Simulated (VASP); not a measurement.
# Lattice of VRu across functionals and dispersion corrections, part 2 of 3

Which functional gives the lattice of VRu as experiment finds it, and is a dearer one worth its cost? The start is a cell from a database of measured crystal structures.

VASP 6.6.1, plane waves and PAW; the level of theory is named at each step.

Still holding for the runs below: The k-mesh is coarse for a metal.

So far. Step 2 (Relaxation with PBEsol): It ends with forces that vanish by symmetry and a pressure of -0.02 GPa. The volume lies -1.8 % from that of the database's start, which holds the thermal and zero-point expansion of its experiment. The conventional cell has a = 2.972 Å. The moments are lost on the way, which shrinks a magnet's cell; a magnetic solution may have been missed.

## 3. Relaxation with LDA

This step: LDA, spin-polarised from a ferromagnetic start; plane waves and PAW (V_sv, Ru_pv) (VASP 6.6.1).

LDA, the lowest rung, knows the local density alone.

File INCAR:

```
SYSTEM = VRu
PREC = Accurate
ENCUT = 520
EDIFF = 1E-06
NELM = 100
ISMEAR = -1
SIGMA = 0.05
LREAL = .FALSE.
ALGO = Normal
GGA = CA
NBANDS = 22
ISPIN = 2
MAGMOM = 2 1
LASPH = .TRUE.
LMAXMIX = 4
LORBIT = 11
LWAVE = .FALSE.
LCHARG = .FALSE.
KPAR = 2
IBRION = 2
NSW = 60
ISIF = 3
EDIFFG = -0.01
```

File POSCAR:

```
VRu
1.0
    2.9900000000      0.0000000000      0.0000000000
    0.0000000000      2.9900000000      0.0000000000
    0.0000000000      0.0000000000      2.9900000000
V Ru
1 1
Direct
    0.5000000000      0.5000000000      0.5000000000
    0.0000000000      0.0000000000      0.0000000000
```

File KPOINTS:

```
Automatic mesh
0
Gamma
8 8 8
0 0 0
```

Potentials, in the order of the species: V_sv and Ru_pv (PBE family, release 64).

Launch:

```console
mpirun -np 2 vasp_std
```

The program printed:

```text
[banner, memory and clock lines left out]
running    2 mpi-ranks, on    1 nodes
 distrk:  each k-point on    1 cores,    2 groups
 distr:  one band on    1 cores,    1 groups

 POSCAR found type information on POSCAR V Ru
 POSCAR found :  2 types and       2 ions
 [... a notice as in an earlier step ...]

 LDA part: xc-table for (Slater(with rela. corr.)+CA(PZ))
 , standard interpolation
 POSCAR, INCAR and KPOINTS ok, starting setup
 FFT: planning ... GRIDC
 FFT: planning ... GRID_SOFT
 FFT: planning ... GRID
 WAVECAR not read
 entering main loop
       N       E                     dE             d eps       ncg     rms          rms(c)
DAV:   1     0.298373028772E+03    0.29837E+03   -0.16143E+04  3088   0.139E+03
DAV:   2    -0.163140987665E+02   -0.31469E+03   -0.30553E+03  3152   0.439E+02
DAV:   3    -0.233683035711E+02   -0.70542E+01   -0.70011E+01  3710   0.765E+01
DAV:   4    -0.234175492507E+02   -0.49246E-01   -0.49188E-01  3442   0.666E+00
DAV:   5    -0.234182043653E+02   -0.65511E-03   -0.65344E-03  3656   0.698E-01    0.261E+01
DAV:   6    -0.236221353812E+02   -0.20393E+00   -0.22550E+01  3206   0.371E+01    0.181E+01
DAV:   7    -0.219301307241E+02    0.16920E+01   -0.30534E+01  3310   0.396E+01    0.970E+00
DAV:   8    -0.211066671919E+02    0.82346E+00   -0.23183E+00  3228   0.108E+01    0.274E+00
DAV:   9    -0.210911477324E+02    0.15519E-01   -0.41416E-02  3410   0.165E+00    0.158E+00
DAV:  10    -0.210824034435E+02    0.87443E-02   -0.36987E-03  3434   0.452E-01    0.999E-01
DAV:  11    -0.210802232865E+02    0.21802E-02   -0.12873E-03  3194   0.365E-01    0.189E-01
DAV:  12    -0.210801187591E+02    0.10453E-03   -0.36133E-04  3422   0.148E-01    0.365E-02
DAV:  13    -0.210801217174E+02   -0.29583E-05   -0.17302E-05  3284   0.318E-02    0.165E-02
DAV:  14    -0.210801237758E+02   -0.20584E-05   -0.27688E-06  2646   0.119E-02    0.510E-03
DAV:  15    -0.210801239322E+02   -0.15636E-06   -0.22608E-07  1632   0.319E-03
   1 F= -.21080124E+02 E0= -.21065852E+02  d E =-.210801E+02  mag=     0.0021
 curvature:   0.00 expect dE= 0.000E+00 dE for cont linesearch  0.000E+00
 trial: gam= 0.00000 g(F)=  0.000E+00 g(S)=  0.217E+00 ort = 0.000E+00 (trialstep = 0.100E+01)
 search vector abs. value=  0.217E+00
 bond charge predicted
       N       E                     dE             d eps       ncg     rms          rms(c)
DAV:   1    -0.277612808416E+02   -0.66812E+01   -0.12799E+02  3116   0.128E+02    0.357E+01
DAV:   2    -0.213587816194E+02    0.64025E+01   -0.18028E+01  3152   0.425E+01    0.782E+00
DAV:   3    -0.216843907045E+02   -0.32561E+00   -0.73327E+00  3272   0.209E+01    0.106E+01
DAV:   4    -0.209252223967E+02    0.75917E+00   -0.48399E+00  3312   0.167E+01    0.495E+00
DAV:   5    -0.209145245881E+02    0.10698E-01   -0.11852E-01  3218   0.323E+00    0.125E+00
DAV:   6    -0.209156785360E+02   -0.11539E-02   -0.81563E-03  3212   0.961E-01    0.156E-01
DAV:   7    -0.209156969055E+02   -0.18369E-04   -0.15005E-04  3392   0.117E-01    0.109E-01
DAV:   8    -0.209156986961E+02   -0.17906E-05   -0.11823E-05  3254   0.338E-02    0.208E-02
DAV:   9    -0.209156956772E+02    0.30189E-05   -0.45391E-06  3012   0.177E-02    0.441E-03
DAV:  10    -0.209156955867E+02    0.90568E-07   -0.23088E-07  1600   0.418E-03
   2 F= -.20915696E+02 E0= -.20903915E+02  d E =0.164428E+00  mag=    -0.0000
[...]
3 F= -.21114497E+02 E0= -.21100920E+02  d E =-.343736E-01  mag=     0.0000
 curvature:  -0.14 expect dE=-0.343E-04 dE for cont linesearch -0.343E-04
 ZBRENT: interpolating
 opt :   0.3082  next Energy=   -21.114530 (dE=-0.344E-01)
 bond charge predicted
       N       E                     dE             d eps       ncg     rms          rms(c)
DAV:   1    -0.211151092629E+02   -0.61136E-03   -0.10432E-02  3116   0.119E+00    0.246E-01
DAV:   2    -0.211145633409E+02    0.54592E-03   -0.19916E-03  3116   0.410E-01    0.645E-02
DAV:   3    -0.211146383720E+02   -0.75031E-04   -0.10732E-03  3224   0.226E-01    0.106E-01
DAV:   4    -0.211145315872E+02    0.10678E-03   -0.52811E-04  3304   0.155E-01    0.231E-02
DAV:   5    -0.211145322670E+02   -0.67973E-06   -0.56197E-06  3160   0.190E-02
   4 F= -.21114532E+02 E0= -.21100973E+02  d E =-.344083E-01  mag=     0.0000
 curvature:  -0.13 expect dE=-0.195E-06 dE for cont linesearch -0.195E-06
 trial: gam=-0.00263 g(F)=  0.805E-65 g(S)=  0.151E-05 ort = 0.573E-03 (trialstep = 0.862E+00)
 search vector abs. value=  0.110E-09
 reached required accuracy - stopping structural energy minimisation
```

Run time: 33 s. Hardware: 2 MPI ranks of Intel Xeon Platinum 8259CL at 2.50GHz (Skylake/Cascade Lake), shared host; peak memory 0.31 GiB; 63 s of CPU time.

OUTCAR, selected parts (step 3):

```text
The static configuration has the point symmetry O_h .

 Found     35 irreducible k-points:

   NELECT =      27.0000    total number of electrons

 E-fermi :  12.5029

 spin component 1
 k-point     1 :       0.0000    0.0000    0.0000
  band No.  band energies     occupation
    ...
      9       6.3892      1.00000
     10       6.3892      1.00000
     11      10.2341      1.00000
     12      10.2341      1.00000
     13      10.2341      1.00000
     14      13.1276      0.00000
     15      13.1276      0.00000
     16      14.8641      0.00000
     17      14.8641      0.00000
     18      14.8641      0.00000
    ...

 k-point     2 :       0.1250    0.0000    0.0000
  band No.  band energies     occupation
    ...
      9       6.5582      1.00000
     10       6.6575      1.00000
     11      10.1905      1.00000
     12      10.1905      1.00000
     13      10.3602      1.00000
     14      12.8198      0.00176
     15      13.2400      0.00000
     16      14.3159      0.00000
     17      14.3159      0.00000
     18      14.6743      0.00000
    ...

 k-point     3 :       0.2500    0.0000    0.0000
  band No.  band energies     occupation
    ...
     10       7.3599      1.00000
     11      10.1091      1.00000
     12      10.1091      1.00000
     13      10.7171      1.00000
     14      12.0114      0.99995
     15      13.2619      0.00000
     16      13.2619      0.00000
     17      13.5354      0.00000
     18      14.1661      0.00000
     19      18.5241      0.00000
    ...

 k-point     4 :       0.3750    0.0000    0.0000
  band No.  band energies     occupation
    ...
     12      10.0735      1.00000
     13      11.0149      1.00000
     14      11.2137      1.00000
     15      12.3862      0.91160
     16      12.3862      0.91159
     17      13.5214      0.00000
     18      13.9265      0.00000
     19      16.2645      0.00000
     20      22.2410      0.00000
     21      27.8907      0.00000
    ...

  Total       -0.0045648     -0.0045648     -0.0045648      0.0000000     -0.0000000     -0.0000000
  in kB       -0.2844570     -0.2844570     -0.2844570      0.0000000     -0.0000000     -0.0000000
  external PRESSURE =      -0.2844570 kB  Pullay stress =       0.0000000 kB

  energy-cutoff  :      520.00
  volume of cell :       25.71
      direct lattice vectors                 reciprocal lattice vectors
     2.951465751 -0.000000000  0.000000000     0.338814706  0.000000000  0.000000000
    -0.000000000  2.951465751  0.000000000     0.000000000  0.338814706  0.000000000
     0.000000000 -0.000000000  2.951465751    -0.000000000 -0.000000000  0.338814706

 POSITION                                       TOTAL-FORCE (eV/Angst)
 -----------------------------------------------------------------------------------
      1.47573      1.47573      1.47573        -0.000000     -0.000000      0.000000
      0.00000      0.00000      0.00000         0.000000      0.000000      0.000000
 -----------------------------------------------------------------------------------
    total drift:                                0.000000      0.000000     -0.000000

  FREE ENERGIE OF THE ION-ELECTRON SYSTEM (eV)
  ---------------------------------------------------
  free  energy   TOTEN  =       -21.1145322670 eV

  energy  without entropy=      -21.0874142374  energy(sigma->0) =      -21.10097325

 total charge
# of ion       s       p       d       tot
------------------------------------------
    1        2.346   6.285   3.086  11.717
    2        0.420   6.325   6.051  12.796
--------------------------------------------------
tot          2.766  12.610   9.136  24.513

 magnetization (x)
# of ion       s       p       d       tot
------------------------------------------
    1       -0.000  -0.000   0.000   0.000
    2        0.000   0.000   0.000   0.000
--------------------------------------------------
tot         -0.000  -0.000   0.000   0.000

[... 8 parts as in an earlier step ...]

[... 5 further parts left out ...]
```

CONTCAR:

```
VRu
   1.00000000000000
     2.9514657508470958   -0.0000000000000000    0.0000000000000000
    -0.0000000000000000    2.9514657508470958    0.0000000000000000
     0.0000000000000000   -0.0000000000000000    2.9514657508470958
  V               Ru
     1     1
Direct
     0.5000000000000000    0.5000000000000000    0.5000000000000000
     0.0000000000000000    0.0000000000000000    0.0000000000000000
```

The PAW data sets were made with PBE, though LDA sets exist; this is a small mismatch.

The steps of the relaxation:

| step | energy less that of the first step (eV) | largest force (eV/Å) | pressure (GPa) | volume (Å³) |
| --- | --- | --- | --- | --- |
| 1 | 0.0000 | 0.0000 | -10.39 | 26.73 |
| 2 | 0.1644 | 0.0000 | 31.51 | 23.52 |
| 3 | -0.0344 | 0.0000 | -0.37 | 25.74 |
| 4 | -0.0344 | 0.0000 | -0.03 | 25.71 |

| conventional cell, symmetrised | before | after | change |
| --- | --- | --- | --- |
| a (Å) | 2.990 | 2.951 | -1.3 % |
| b (Å) | 2.990 | 2.951 | -1.3 % |
| c (Å) | 2.990 | 2.951 | -1.3 % |
| volume (Å³/atom) | 13.37 | 12.86 | -3.8 % |

The relaxed structure:

```cif
data_structure
_symmetry_space_group_name_H-M 'P 1'
_symmetry_Int_Tables_number 1
_cell_length_a 2.9515
_cell_length_b 2.9515
_cell_length_c 2.9515
_cell_angle_alpha 90.000
_cell_angle_beta 90.000
_cell_angle_gamma 90.000
_cell_volume 25.71
loop_
_atom_site_label
_atom_site_type_symbol
_atom_site_fract_x
_atom_site_fract_y
_atom_site_fract_z
_atom_site_occupancy
V1 V 0.50000 0.50000 0.50000 1
Ru2 Ru 0.00000 0.00000 0.00000 1
```

Numbers from this step:

| Item | Value |
| --- | --- |
| free energy (TOTEN) | -21.11 eV |
| energy at zero smearing | -21.10 eV |
| Fermi energy | 12.50 eV |
| pressure | -0.02845 GPa |
| SCF cycles over all ionic steps | 40 |

It ends at 12.86 Å³/atom, -3.8 % from the start, with -0.03 GPa left. The conventional cell has a = 2.951 Å. The moments are lost on the way, which shrinks a magnet's cell; a magnetic solution may have been missed.

## 4. Relaxation with PBE

This step: PBE, spin-polarised from a ferromagnetic start; plane waves and PAW (V_sv, Ru_pv) (VASP 6.6.1).

PBE, the usual starting point, adds the gradient of the density.

INCAR, as its differences from that of step 3:

```diff
@@ -9,3 +9,3 @@
 ALGO = Normal
-GGA = CA
+GGA = PE
 NBANDS = 22
```

POSCAR is that of step 3.

KPOINTS is that of step 3.

Launch:

```console
mpirun -np 2 vasp_std
```

The program printed:

```text
[banner, memory and clock lines left out]
running    2 mpi-ranks, on    1 nodes
[...]
LDA part: xc-table for (Slater+PW92), standard interpolation
 POSCAR, INCAR and KPOINTS ok, starting setup
[...]
entering main loop
       N       E                     dE             d eps       ncg     rms          rms(c)
DAV:   1     0.300124811127E+03    0.30012E+03   -0.16241E+04  3104   0.139E+03
DAV:   2    -0.135761747569E+02   -0.31370E+03   -0.30456E+03  3146   0.439E+02
DAV:   3    -0.205851758188E+02   -0.70090E+01   -0.69582E+01  3704   0.764E+01
DAV:   4    -0.206351136260E+02   -0.49938E-01   -0.49888E-01  3484   0.672E+00
[...]
DAV:  18    -0.186764806889E+02   -0.21169E-04   -0.47142E-04  3242   0.106E-01    0.568E-03
DAV:  19    -0.186764832062E+02   -0.25173E-05   -0.11693E-05  3218   0.232E-02    0.646E-03
DAV:  20    -0.186764838427E+02   -0.63655E-06   -0.24662E-06  1826   0.752E-03
   1 F= -.18676484E+02 E0= -.18662637E+02  d E =-.186765E+02  mag=     0.0039
[...]
DAV:   9    -0.186591220834E+02   -0.55760E-06   -0.42883E-06  3188   0.208E-02
   2 F= -.18659122E+02 E0= -.18644106E+02  d E =0.173618E-01  mag=     0.0106
 trial-energy change:    0.017362  1 .order    0.016041   -0.033269    0.065350
 step:   0.3199(harm=  0.3373)  dis= 0.00000  next Energy=   -18.681761 (dE=-0.528E-02)
[...]
N       E                     dE             d eps       ncg     rms          rms(c)
DAV:   1    -0.191833830453E+02   -0.52426E+00   -0.90930E+00  3164   0.342E+01    0.703E+00
DAV:   2    -0.187320622206E+02    0.45132E+00   -0.18619E+00  3140   0.118E+01    0.259E+00
DAV:   3    -0.188490779812E+02   -0.11702E+00   -0.17167E+00  3248   0.814E+00    0.428E+00
DAV:   4    -0.186804650220E+02    0.16861E+00   -0.85478E-01  3280   0.580E+00    0.783E-01
[...]
DAV:   8    -0.186817504910E+02    0.55746E-05   -0.69635E-07  2272   0.823E-03    0.782E-03
DAV:   9    -0.186817490065E+02    0.14845E-05   -0.40893E-07  1636   0.610E-03    0.306E-03
DAV:  10    -0.186817492868E+02   -0.28034E-06   -0.13081E-07  1594   0.344E-03
   3 F= -.18681749E+02 E0= -.18667568E+02  d E =-.526544E-02  mag=     0.0066
[...]
reached required accuracy - stopping structural energy minimisation
```

Run time: 38 s. Hardware: 2 MPI ranks; peak memory 0.33 GiB; 74 s of CPU time.

OUTCAR, selected parts (step 4):

```text
  Total       -0.0014595     -0.0014595     -0.0014595      0.0000000      0.0000000      0.0000000
  in kB       -0.0861219     -0.0861219     -0.0861219      0.0000000      0.0000000      0.0000000
  external PRESSURE =      -0.0861219 kB  Pullay stress =       0.0000000 kB

 POSITION                                       TOTAL-FORCE (eV/Angst)
 -----------------------------------------------------------------------------------
      1.50282      1.50282      1.50282        -0.000000      0.000000      0.000000
      0.00000      0.00000      0.00000         0.000000      0.000000      0.000000
 -----------------------------------------------------------------------------------
    total drift:                                0.000000      0.000000     -0.000000

  FREE ENERGIE OF THE ION-ELECTRON SYSTEM (eV)
  ---------------------------------------------------
  free  energy   TOTEN  =       -18.6817492868 eV

  energy  without entropy=      -18.6533872095  energy(sigma->0) =      -18.66756825

 magnetization (x)
# of ion       s       p       d       tot
------------------------------------------
    1        0.000   0.000   0.006   0.006
    2       -0.000   0.000  -0.000  -0.000
--------------------------------------------------
tot          0.000   0.000   0.006   0.006

[... 2 parts as in an earlier step ...]

[... 2 further parts left out ...]
[key lines of the parts left out:]
E-fermi :  11.9300
```

Step by step:

| step | energy less that of the first step (eV) | largest force (eV/Å) | pressure (GPa) | volume (Å³) |
| --- | --- | --- | --- | --- |
| 1 | 0.0000 | 0.0000 | 4.06 | 26.73 |
| 2 | 0.0174 | 0.0000 | -7.60 | 28.06 |
| 3 | -0.0053 | 0.0000 | -0.01 | 27.15 |

| conventional cell, symmetrised | before | after | change |
| --- | --- | --- | --- |
| a (Å) | 2.990 | 3.006 | +0.5 % |
| b (Å) | 2.990 | 3.006 | +0.5 % |
| c (Å) | 2.990 | 3.006 | +0.5 % |
| volume (Å³/atom) | 13.37 | 13.58 | +1.6 % |

The relaxed structure:

```
V Ru
1.0
     3.00564    0.00000    0.00000
     0.00000    3.00564    0.00000
     0.00000    0.00000    3.00564
V Ru
1 1
Cartesian
  1.5028 1.5028 1.5028
  0.0000 0.0000 0.0000
```

It ends at 13.58 Å³/atom, +1.6 % from the start, with -0.01 GPa left. The conventional cell has a = 3.006 Å. The moments are lost on the way, which shrinks a magnet's cell; a magnetic solution may have been missed.

(Part 2 of 3 ends here.)

[Lines on the potential files, build, host, timing and source positions are cut from VASP's logs without a mark.]

[Logs are printed without paths, hosts, clocks, repeated set-up lines and the standing remarks that a program may print on its own settings, such as how far it seeks lower states.]

[Hosts, paths, dates, database ids (printed as entryN), source tags and the programs' standing remarks are cut or masked in the printed files.]

[A measured line is paired with the nearest computed mode of its activity, which favours agreement.]

[In band tables of VASP the shares of atoms and orbitals are scaled to a sum of 1 inside the atoms' spheres.]
